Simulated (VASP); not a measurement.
# NaCl (Fm-3m) in VASP: single point with PBE

Aim: the single point of NaCl with PBE.

Everything below comes from runs of VASP 6.6.1. Logs are shortened: lines on timing, memory, paths and dates and some standing lists are left out, and cuts for length are marked.

### Step 1. The cell of the first run

It takes space group Fm-3m (No. 225, cubic). The conventional cell has a = 5.620 Å, b = 5.620 Å, c = 5.620 Å, α = 90.00°, β = 90.00°, γ = 90.00°. Within 3.7 Å of Na (site symmetry m-3m) lie 6 Cl at 2.81 Å. Within 3.7 Å of Cl (site symmetry m-3m) lie 6 Na at 2.81 Å.

### Step 2. Single point, PBE

INCAR reads:

```
SYSTEM = NaCl
PREC     = Accurate       ! precision mode
ENCUT    = 520            ! plane-wave cutoff, eV
EDIFF    = 1E-6           ! SCF threshold, eV
ISMEAR   = 0              ! smearing method
SIGMA    = 0.01           ! smearing width, eV
LREAL    = Auto         
LASPH    = .True.         ! aspherical terms in the spheres
NELM     = 60             ! most SCF steps
ALGO     = Normal         ! electronic algorithm
ISIF     = 2              ! what is computed and relaxed
LWAVE    = .False.        ! write WAVECAR
LCHARG   = .False.        ! write CHGCAR
GGA      = PE             ! functional
NBANDS   = 70             ! bands
```

KPOINTS reads:

```
regular mesh
0
Gamma
  2 2 2
  0 0 0
```

POSCAR reads:

```
NaCl
1.0
    0.0000000000      5.6200000000      5.6200000000
    5.6200000000      0.0000000000      5.6200000000
    5.6200000000      5.6200000000      0.0000000000
Na Cl
8 8
Direct
    0.0000000000      0.0000000000      0.0000000000
    0.5000000000      0.0000000000      0.0000000000
    0.0000000000      0.5000000000      0.0000000000
    0.5000000000      0.5000000000      0.0000000000
    0.0000000000      0.0000000000      0.5000000000
    0.5000000000      0.0000000000      0.5000000000
    0.0000000000      0.5000000000      0.5000000000
    0.5000000000      0.5000000000      0.5000000000
    0.2500000000      0.2500000000      0.2500000000
    0.7500000000      0.2500000000      0.2500000000
    0.2500000000      0.7500000000      0.2500000000
    0.7500000000      0.7500000000      0.2500000000
    0.2500000000      0.2500000000      0.7500000000
    0.7500000000      0.2500000000      0.7500000000
    0.2500000000      0.7500000000      0.7500000000
    0.7500000000      0.7500000000      0.7500000000
```

Potentials or basis: VASP PAW PBE potentials, release 64 (Na_pv, Cl).

The run is started by

```sh
cat potpaw_PBE.64/Na_pv/POTCAR potpaw_PBE.64/Cl/POTCAR > POTCAR
mpirun -np 1 vasp_std > vasp.out
```

OUTCAR:

```text
SYSTEM = NaCl
   PREC = Accurate
   ENCUT = 520
   EDIFF = 1E-6
   ISMEAR = 0
   LREAL = Auto
   LASPH = .True.
   NELM = 60
   ISIF = 2
   GGA = PE

 ion  position               nearest neighbor table
   1  0.000  0.000  0.000-
   2  0.500  0.000  0.000-
   3  0.000  0.500  0.000-
   4  0.500  0.500  0.000-
   5  0.000  0.000  0.500-
   6  0.500  0.000  0.500-
[... 8 lines left out ...]
  15  0.250  0.750  0.750-
  16  0.750  0.750  0.750-

  LATTYP: Found a face centered cubic cell.
 ALAT       =    11.2400000000

  Lattice vectors:

 A1 = (   0.0000000000,   5.6200000000,   5.6200000000)
 A2 = (   5.6200000000,   0.0000000000,   5.6200000000)
 A3 = (   5.6200000000,   5.6200000000,   0.0000000000)

Analysis of symmetry for initial positions (statically):
=====================================================================
 Subroutine PRICEL returns following result:

  LATTYP: Found a face centered cubic cell.
 ALAT       =     5.6200000000

  Lattice vectors:

 A1 = (   0.0000000000,   2.8100000000,   2.8100000000)
 A2 = (   2.8100000000,   0.0000000000,   2.8100000000)
 A3 = (   2.8100000000,   2.8100000000,   0.0000000000)

   8 primitive cells build up your supercell.

 Routine SETGRP: Setting up the symmetry group for a
 face centered cubic supercell.

 Subroutine GETGRP returns: Found 48 space group operations
 (whereof 48 operations were pure point group operations)
 out of a pool of 48 trial point group operations.

The static configuration has the point symmetry O_h .

Analysis of symmetry for dynamics (positions and initial velocities):
=====================================================================
 Subroutine PRICEL returns following result:

  LATTYP: Found a face centered cubic cell.
 ALAT       =     5.6200000000

  Lattice vectors:

 A1 = (   0.0000000000,   2.8100000000,   2.8100000000)
 A2 = (   2.8100000000,   0.0000000000,   2.8100000000)
 A3 = (   2.8100000000,   2.8100000000,   0.0000000000)

   8 primitive cells build up your supercell.

 Routine SETGRP: Setting up the symmetry group for a
 face centered cubic supercell.

 Subroutine GETGRP returns: Found 48 space group operations
 (whereof 48 operations were pure point group operations)
 out of a pool of 48 trial point group operations.

The dynamic configuration has the point symmetry O_h .

 Subroutine INISYM returns: Found 48 space group operations
 (whereof 48 operations are pure point group operations),
 and found     8 'primitive' translations

----------------------------------------------------------------------------------------

                                     Primitive cell

  volume of cell :      44.3761

  direct lattice vectors                    reciprocal lattice vectors
     0.000000000  2.810000000  2.810000000    -0.177935943  0.177935943  0.177935943
     2.810000000  0.000000000  2.810000000     0.177935943 -0.177935943  0.177935943
     2.810000000  2.810000000  0.000000000     0.177935943  0.177935943 -0.177935943

  length of vectors
     3.973940110  3.973940110  3.973940110     0.308194094  0.308194094  0.308194094

  position of ions in fractional coordinates (direct lattice)
     0.000000000  0.000000000  0.000000000
     0.500000000  0.500000000  0.500000000

  ion indices of the primitive-cell ions
   primitive index   ion index
                 1           1
                 2           9

----------------------------------------------------------------------------------------

 KPOINTS: regular mesh

Automatic generation of k-mesh.
 Grid dimensions read from file:
 generate k-points for:    2    2    2

 Generating k-lattice:

  Cartesian coordinates                     Fractional coordinates (reciprocal lattice)
    -0.044483986  0.044483986  0.044483986     0.500000000  0.000000000  0.000000000
     0.044483986 -0.044483986  0.044483986     0.000000000  0.500000000  0.000000000
     0.044483986  0.044483986 -0.044483986     0.000000000  0.000000000  0.500000000

  Length of vectors
     0.077048523  0.077048523  0.077048523

  Shift w.r.t. Gamma in fractional coordinates (k-lattice)
     0.000000000  0.000000000  0.000000000

 Subroutine IBZKPT returns following result:
 ===========================================

 Found      3 irreducible k-points:

 Following reciprocal coordinates:
            Coordinates               Weight
  0.000000  0.000000  0.000000      1.000000
  0.500000  0.000000  0.000000      4.000000
  0.500000  0.500000  0.000000      3.000000
   k-points           NKPTS =      3   k-points in BZ     NKDIM =      3   number of bands    NBANDS=     70
   number of dos      NEDOS =    301   number of ions     NIONS =     16
   total plane-waves  NPLWV = 216000
   dimension x,y,z NGX =    60 NGY =   60 NGZ =   60
   dimension x,y,z NGXF=   120 NGYF=  120 NGZF=  120
   ions per type =               8   8
   NGX,Y,Z   is equivalent  to a cutoff of  12.55, 12.55, 12.55 a.u.
   NGXF,Y,Z  is equivalent  to a cutoff of  25.10, 25.10, 25.10 a.u.
 SYSTEM =  NaCl
   PREC   = accura    normal or accurate (medium, high low for compatibility)
   ISTART =      0    job   : 0-new  1-cont  2-samecut
   ICHARG =      2    charge: 1-file 2-atom 10-const
   ISPIN  =      1    spin polarized calculation?
   LNONCOLLINEAR =      F non collinear calculations
   LSORBIT =      F    spin-orbit coupling
   LASPH  =      T    aspherical Exc in radial PAW
   ENCUT  =  520.0 eV  38.22 Ry    6.18 a.u.  14.78 14.78 14.78*2*pi/ulx,y,z
   NELM   =     60;   NELMIN=  2; NELMDL= -5     # of ELM steps
   EDIFF  = 0.1E-05   stopping-criterion for ELM
   LREAL  =      T    real-space projection
   EDIFFG = 0.1E-04   stopping-criterion for IOM
   NSW    =      0    number of steps for IOM
   IBRION =     -1    ionic relax: 0-MD 1-quasi-New 2-CG
   NFREE  =      0    steps in history (QN), initial steepest desc. (CG)
   ISIF   =      2    stress and relaxation
   ISYM   =      2    0-nonsym 1-usesym 2-fastsym
   POTIM  = 0.5000    time-step for ionic-motion
   TEBEG  =    0.0;   TEEND  =   0.0 temperature during run
   PSTRESS=    0.0 pullay stress
   NELECT =     112.0000    total number of electrons
   NUPDOWN=      -1.0000    fix difference up-down
   EMIN   =  10.00;   EMAX   =-10.00  energy-range for DOS
   EFERMI =   0.00;   METHOD = LEGACY
   ISMEAR =     0;   SIGMA  =   0.01  broadening in eV -4-tet -1-fermi 0-gaus
   EFERMI_NEDOS =   21; number of points for ismear=-14 and -15
   IALGO  =     38    algorithm
   IMIX   =      4    mixing-type and parameters
     AMIX     =   0.40;   BMIX     =  1.00
     AMIX_MAG =   1.60;   BMIX_MAG =  1.00
  volume/ion in A,a.u.               =      22.19       149.73
  Fermi-wavevector in a.u.,A,eV,Ry     =   1.114469  2.106040 16.898985  1.242040
  Thomas-Fermi vector in A             =   2.251064
   LORBIT       =      0    0 simple, 1 ext, 2 COOP (PROOUT), +10 PAW based schemes
   GGA     = PE    functional components
   LHFCALC =     F    Hartree Fock is set to
   AEXX    =    0.0000 exact exchange contribution
   IVDW    =     0    specifies the selected vdW correction
   LEPSILON=     F    determine dielectric tensor
   LRPA    =     F    only Hartree local field effects (RPA)
 non-spin polarized calculation
 Gauss-broadening in eV      SIGMA  =   0.01
  energy-cutoff  :      520.00
  volume of cell :      355.01
 maximum number of plane-waves:      9588
 NGX is ok and might be reduce to    60
   NGX = 29   NGY = 29   NGZ = 29

 number of electron     112.0000003 magnetization

 Free energy of the ion-electron system (eV)
  ---------------------------------------------------
  ext. energy  EPLUGINS =         0.00000000
  ---------------------------------------------------
  free energy    TOTEN  =       -54.16436780 eV

  energy without entropy =      -54.16436780  energy(sigma->0) =      -54.16436780

 E-fermi :  -0.5996     XC(G=0):  -8.2108

 val. band max:       -0.6673754703   @ k =   0.0000   0.0000   0.0000
 cond. band min:       4.4804704046   @ k =   0.0000   0.0000   0.0000
 fundamental gap:      5.1478458749
 Fermi energy:        -0.5996190615

 k-point     1 :       0.0000    0.0000    0.0000
  band No.  band energies     occupation
      1     -21.4991      2.00000
      2     -21.4991      2.00000
      3     -21.4991      2.00000
      4     -21.4991      2.00000
      5     -21.4895      2.00000
      6     -21.4895      2.00000
[... 60 lines left out ...]
     67       7.4025      0.00000
     68      10.0450      0.00000

 k-point     2 :       0.5000    0.0000    0.0000
  band No.  band energies     occupation
      1     -21.4908      2.00000
      2     -21.4908      2.00000
      3     -21.4908      2.00000
      4     -21.4908      2.00000
      5     -21.4908      2.00000
      6     -21.4908      2.00000
[... 60 lines left out ...]
     67       8.6408      0.00000
     68       8.6408      0.00000

 k-point     3 :       0.5000    0.5000    0.0000
  band No.  band energies     occupation
      1     -21.4897      2.00000
      2     -21.4897      2.00000
      3     -21.4897      2.00000
      4     -21.4897      2.00000
      5     -21.4832      2.00000
      6     -21.4832      2.00000
[... 60 lines left out ...]
     67       9.0523      0.00000
     68       9.0553      0.00000
 [bands above 68 left out]

------------------------ aborting loop because EDIFF is reached ----------------------------------------

  FORCE on cell =-STRESS in cart. coord.  units (eV):
  Direction    XX          YY          ZZ          XY          YZ          ZX
  --------------------------------------------------------------------------------------
  -------------------------------------------------------------------------------------
  Total        2.3079359      2.3079359      2.3079359      0.0000000     -0.0000000     -0.0000000
  in kB       10.4158658     10.4158658     10.4158658      0.0000000     -0.0000000     -0.0000000
  external PRESSURE =      10.4158658 kB  Pullay stress =       0.0000000 kB

 VOLUME and BASIS-vectors are now :
 -----------------------------------------------------------------------------
  energy-cutoff  :      520.00
  volume of cell :      355.01
      direct lattice vectors                 reciprocal lattice vectors
     0.000000000  5.620000000  5.620000000    -0.088967972  0.088967972  0.088967972
     5.620000000  0.000000000  5.620000000     0.088967972 -0.088967972  0.088967972
     5.620000000  5.620000000  0.000000000     0.088967972  0.088967972 -0.088967972

 POSITION                                       TOTAL-FORCE (eV/Angst)
 -----------------------------------------------------------------------------------
      0.00000      0.00000      0.00000         0.000000      0.000000     -0.000000
      0.00000      2.81000      2.81000        -0.000000      0.000000      0.000000
      2.81000      0.00000      2.81000         0.000000     -0.000000     -0.000000
      2.81000      2.81000      5.62000         0.000000     -0.000000      0.000000
      2.81000      2.81000      0.00000         0.000000     -0.000000     -0.000000
      2.81000      5.62000      2.81000         0.000000     -0.000000      0.000000
[... 8 lines left out ...]
      8.43000      5.62000      5.62000         0.000000      0.000000      0.000000
      8.43000      8.43000      8.43000         0.000000      0.000000     -0.000000
 -----------------------------------------------------------------------------------
    total drift:                               -0.000000     -0.000000     -0.000000

  FREE ENERGIE OF THE ION-ELECTRON SYSTEM (eV)
  ---------------------------------------------------
  free  energy   TOTEN  =       -54.1643678002 eV

  energy  without entropy=      -54.1643678002  energy(sigma->0) =      -54.16436780
```

It took 72 s on 1 thread of Intel Xeon 6975P-C (Granite Rapids), shared host; peak memory 0.45 GiB.

What came out:

- Free energy: -54.1644 eV
- Pressure: 1.0 GPa
- Band gap on the k mesh: 5.15 eV

Caveat: the k points lie up to 0.48 Å⁻¹ apart.
